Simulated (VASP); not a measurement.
# LaBi under strain, part 4 of 4

How does the pressure of LaBi answer to a change of volume? The bands are shown for each cell. All runs use LDA. Left out of this account: 1 further run (fields: a reference on another mesh). The start is a computed cell from the Materials Project.

VASP 6.6.1; LDA; plane waves and PAW (La, Bi_d).

Still holding for the runs below: Spin-orbit coupling is off here; with elements this heavy it splits and shifts levels by tenths of an eV or more.

So far, pressure (GPa): step 2 (bands, cell as listed) -3.56; step 4 (cell volume +8.0 %) -6.16; step 5 (bands, sheared, principal strains -3.0, +0.9, +2.1 %) -3.46; step 6 (cell volume -4.0 %) -1.73; step 7 (cell volume -8.0 %) 0.573.

### Step 8. Bands, atoms displaced by up to 0.14 Å

The atoms are moved off their sites at random, as a crude picture of disorder.

File INCAR:

```
SYSTEM = LaBi
PREC = Accurate
ENCUT = 400
EDIFF = 1E-06
NELM = 100
ISMEAR = -1
SIGMA = 0.05
LREAL = .FALSE.
ALGO = Normal
GGA = CA
NBANDS = 25
LASPH = .TRUE.
LORBIT = 11
LWAVE = .FALSE.
LCHARG = .FALSE.
KPAR = 2
```

File POSCAR:

```
LaBi
1.0
    0.0000000000      3.3315977332      3.3315977332
    3.3315977332      0.0000000000      3.3315977332
    3.3315977332      3.3315977332      0.0000000000
La Bi
1 1
Direct
    0.4800500000      0.5160310000      0.5127400000
    0.0179000000      0.0042930000      0.0132760000
```

File KPOINTS:

```
Automatic mesh
0
Gamma
10 10 10
0 0 0
```

File KPOINTS_OPT:

```
Line mode
16
Line-mode
Reciprocal
  0.00000000   0.00000000   0.00000000 GAMMA
  0.50000000   0.00000000   0.50000000 X

  0.50000000   0.00000000   0.50000000 X
  0.50000000   0.25000000   0.75000000 W

  0.50000000   0.25000000   0.75000000 W
  0.37500000   0.37500000   0.75000000 K

  0.37500000   0.37500000   0.75000000 K
  0.00000000   0.00000000   0.00000000 GAMMA

  0.00000000   0.00000000   0.00000000 GAMMA
  0.50000000   0.50000000   0.50000000 L

  0.50000000   0.50000000   0.50000000 L
  0.62500000   0.25000000   0.62500000 U

  0.62500000   0.25000000   0.62500000 U
  0.50000000   0.25000000   0.75000000 W

  0.50000000   0.25000000   0.75000000 W
  0.50000000   0.50000000   0.50000000 L

  0.50000000   0.50000000   0.50000000 L
  0.37500000   0.37500000   0.75000000 K

  0.62500000   0.25000000   0.62500000 U
  0.50000000   0.00000000   0.50000000 X
```

PAW data sets: La and Bi_d (LDA family, release 64).

Command:

```bash
$ mpirun -np 2 vasp_std
```

The log of the run:

```text
[... set-up lines as in an earlier step ...]
 entering main loop
       N       E                     dE             d eps       ncg     rms          rms(c)
DAV:   1     0.241285995750E+03    0.24129E+03   -0.94798E+03 26288   0.119E+03
DAV:   2     0.179251001400E+02   -0.22336E+03   -0.20650E+03 26463   0.274E+02
DAV:   3    -0.988642953798E+01   -0.27812E+02   -0.27026E+02 31634   0.117E+02
DAV:   4    -0.122499004307E+02   -0.23635E+01   -0.23507E+01 46367   0.289E+01
DAV:   5    -0.123143434448E+02   -0.64443E-01   -0.64384E-01 33638   0.352E+00    0.283E+00
DAV:   6    -0.122296983271E+02    0.84645E-01   -0.13603E-01 42735   0.201E+00    0.158E+00
DAV:   7    -0.122015104977E+02    0.28188E-01   -0.70961E-02 34306   0.183E+00    0.419E-01
DAV:   8    -0.122016081148E+02   -0.97617E-04   -0.52157E-03 40815   0.445E-01    0.171E-01
DAV:   9    -0.122014992035E+02    0.10891E-03   -0.66691E-04 38617   0.148E-01    0.272E-02
DAV:  10    -0.122015046544E+02   -0.54509E-05   -0.72216E-05 41381   0.604E-02    0.966E-03
DAV:  11    -0.122015066303E+02   -0.19760E-05   -0.56659E-06 39374   0.137E-02    0.461E-03
DAV:  12    -0.122015067466E+02   -0.11627E-06   -0.36103E-07 16244   0.499E-03
   1 F= -.12201507E+02 E0= -.12200808E+02  d E =-.139687E-02
 Start KPOINTS_OPT (optional k-point list driver)
k-point batch [1-160\160]
       N       E                     dE             ncg
DAV:   1     0.187427499553E+05   -0.92717E+05     8352
DAV:   2    -0.171122759652E+05   -0.35855E+05     8639
DAV:   3    -0.215001959374E+05   -0.43879E+04     9989
DAV:   4    -0.218737457842E+05   -0.37355E+03    14586
DAV:   5    -0.218853045069E+05   -0.11559E+02    10906
DAV:   6    -0.218866118313E+05   -0.13073E+01    14612
DAV:   7    -0.218866339875E+05   -0.22156E-01    10989
DAV:   8    -0.218866355020E+05   -0.15145E-02    14326
DAV:   9    -0.218866355388E+05   -0.36805E-04    10216
DAV:  10    -0.218866355407E+05   -0.18525E-05     6749
DAV:  11    -0.218866355413E+05   -0.63886E-06     6293
```

Wall time 5.2 min (2 MPI ranks of AMD EPYC 7R43, shared host); peak memory 1.9 GiB; 10 min of CPU time.

Parts of OUTCAR (step 8):

```text
   NELECT =      26.0000    total number of electrons

 E-fermi :   6.3615

 k-point     1 :       0.0000    0.0000    0.0000
  band No.  band energies     occupation
    ...
      8     -10.0637      2.00000
      9     -10.0626      2.00000
     10      -4.0774      2.00000
     11       6.3867      0.75366
     12       6.4067      0.57718
     13       6.4253      0.43662
     14       7.4980      0.00000
     15       7.5412      0.00000
     16       7.5657      0.00000
     17       7.8439      0.00000
    ...

  Total       -1.6583013     -1.3254157     -1.5215006      0.0360327     -0.0841815      0.0242157
  in kB      -35.9241376    -28.7127663    -32.9605949      0.7805833     -1.8236413      0.5245906
  external PRESSURE =     -32.5324996 kB  Pullay stress =       0.0000000 kB

 POSITION                                       TOTAL-FORCE (eV/Angst)
 -----------------------------------------------------------------------------------
      3.42745      3.30758      3.31854        -0.100210      0.371641      0.242269
      0.05853      0.10387      0.07394         0.100210     -0.371641     -0.242269
 -----------------------------------------------------------------------------------
    total drift:                                0.000164      0.000094      0.000026

  FREE ENERGIE OF THE ION-ELECTRON SYSTEM (eV)
  ---------------------------------------------------
  free  energy   TOTEN  =       -12.2015067466 eV

  energy  without entropy=      -12.2001098740  energy(sigma->0) =      -12.20080831

[... 5 parts as in an earlier step ...]

[... 12 further parts left out ...]
```

This step gave:

* irreducible k-points: 504
* symmetry operations: 1
* free energy (TOTEN): -12.20 eV
* energy at zero smearing: -12.20 eV
* Fermi energy: 6.362 eV
* pressure: -3.253 GPa

The electronic bands at the labelled points (eV, zero at the Fermi level; # counts the bands kept):

```csv
point,#1,#2,#3,#4,#5,#6,#7
Γ,0.03,0.05,0.06,1.14,1.18,1.20,1.48
0.47 of the way,-2.09,-0.44,-0.40,0.38,1.60,1.60,1.66
X,-1.63,-0.55,-0.38,-0.07,1.62,1.64,1.68
0.47 of the way,-1.62,-1.20,-0.94,0.60,1.59,1.64,1.67
W,-1.81,-1.47,-1.44,1.37,1.37,1.65,1.66
0.47 of the way,-1.87,-1.56,-1.21,1.10,1.51,1.64,1.66
K,-1.92,-1.60,-1.03,0.86,1.59,1.61,1.67
0.47 of the way,-2.43,-1.35,-1.04,1.31,1.45,1.59,1.69
Γ,0.03,0.05,0.06,1.14,1.18,1.20,1.48
0.47 of the way,-1.86,-0.92,-0.89,1.12,1.44,1.46,1.71
L,-3.24,-1.63,-1.62,1.43,1.59,1.59,1.73
0.53 of the way,-2.75,-1.57,-1.40,1.34,1.55,1.58,1.70
U,-1.91,-1.59,-1.03,0.85,1.59,1.60,1.68
0.53 of the way,-1.86,-1.55,-1.23,1.10,1.51,1.64,1.67
W,-1.81,-1.47,-1.44,1.37,1.37,1.65,1.66
0.53 of the way,-2.74,-1.58,-1.40,1.39,1.49,1.60,1.69
L,-3.24,-1.63,-1.62,1.43,1.59,1.59,1.73
0.47 of the way,-2.86,-1.60,-1.43,1.37,1.55,1.58,1.71
K,-1.92,-1.60,-1.03,0.86,1.59,1.61,1.67
jump to U,-1.91,-1.59,-1.03,0.85,1.59,1.60,1.68
0.47 of the way,-1.63,-1.17,-0.62,0.33,1.61,1.63,1.68
X,-1.63,-0.55,-0.38,-0.07,1.62,1.64,1.68
```

Of the projections kept (La, Bi), the largest for each band there; the rest of the weight can lie on other orbitals:

```
point       #1       #2       #3       #4       #5       #6       #7
    Γ  Bi 0.54  Bi 0.54  Bi 0.54  La 0.94  La 0.93  La 0.94  La 1.00
    X  Bi 0.78  Bi 0.55  Bi 0.70  La 0.65  La 1.00  La 0.99  La 1.00
    W  Bi 0.66  Bi 0.68  Bi 0.69  La 0.95  La 0.96  La 1.00  La 1.00
    K  Bi 0.66  Bi 0.72  Bi 0.65  La 0.88  La 1.00  La 0.99  La 1.00
    Γ  Bi 0.54  Bi 0.54  Bi 0.54  La 0.94  La 0.93  La 0.94  La 1.00
    L  Bi 0.69  Bi 0.59  Bi 0.59  La 0.99  La 1.00  La 1.00  La 1.00
```

Force by atom:

```
atom  x (eV/Å)  y (eV/Å)  z (eV/Å)   size
 La1    -0.100     0.372     0.242  0.455
 Bi2     0.100    -0.372    -0.242  0.455
```

 The pressure is -3.25 GPa, and the symmetry operations fall from 48 to 1.

### Step 9. Side by side

| cell | mesh | pressure (GPa) | gap (eV) |
| --- | --- | --- | --- |
| cell as listed | 10×10×10 | -3.56 | none |
| volume times 1.04 | 10×10×10 | -5.02 | none |
| volume times 1.08 | 10×10×10 | -6.16 | none |
| sheared, principal strains -3.0, +0.9, +2.1 % | 10×10×10 | -3.46 | none |
| volume times 0.96 | 10×10×10 | -1.73 | none |
| volume times 0.92 | 10×10×10 | 0.57 | none |
| atoms displaced by up to 0.14 Å | 10×10×10 | -3.25 | none |

### Step 10. Summary of results

* pressure, cell as listed: -3.56 GPa
* pressure, volume times 1.04: -5.02 GPa
* pressure, volume times 1.08: -6.16 GPa
* pressure, sheared, principal strains -3.0, +0.9, +2.1 %: -3.46 GPa
* pressure, volume times 0.96: -1.73 GPa
* pressure, volume times 0.92: 0.573 GPa
* pressure, atoms displaced by up to 0.14 Å: -3.25 GPa
* bulk modulus at the listed volume, shape and positions held: 41.3 GPa

The slope of pressure against ln V at the listed volume gives a bulk modulus of 41.3 GPa at fixed shape and positions (not that of equilibrium, since the cell bears -3.6 GPa there). Spin-orbit coupling is left out, and with elements this heavy it would split and shift bands near the Fermi level.

[Lines on the potential files, build, host, timing and source positions are cut from VASP's logs without a mark.]

[Logs are printed without paths, hosts, clocks, repeated set-up lines and the standing remarks that a program may print on its own settings, such as how far it seeks lower states.]

[Hosts, paths, dates, database ids (printed as entryN), source tags and the programs' standing remarks are cut or masked in the printed files.]

[A measured line is paired with the nearest computed mode of its activity, which favours agreement.]

[In band tables of VASP the shares of atoms and orbitals are scaled to a sum of 1 inside the atoms' spheres.]
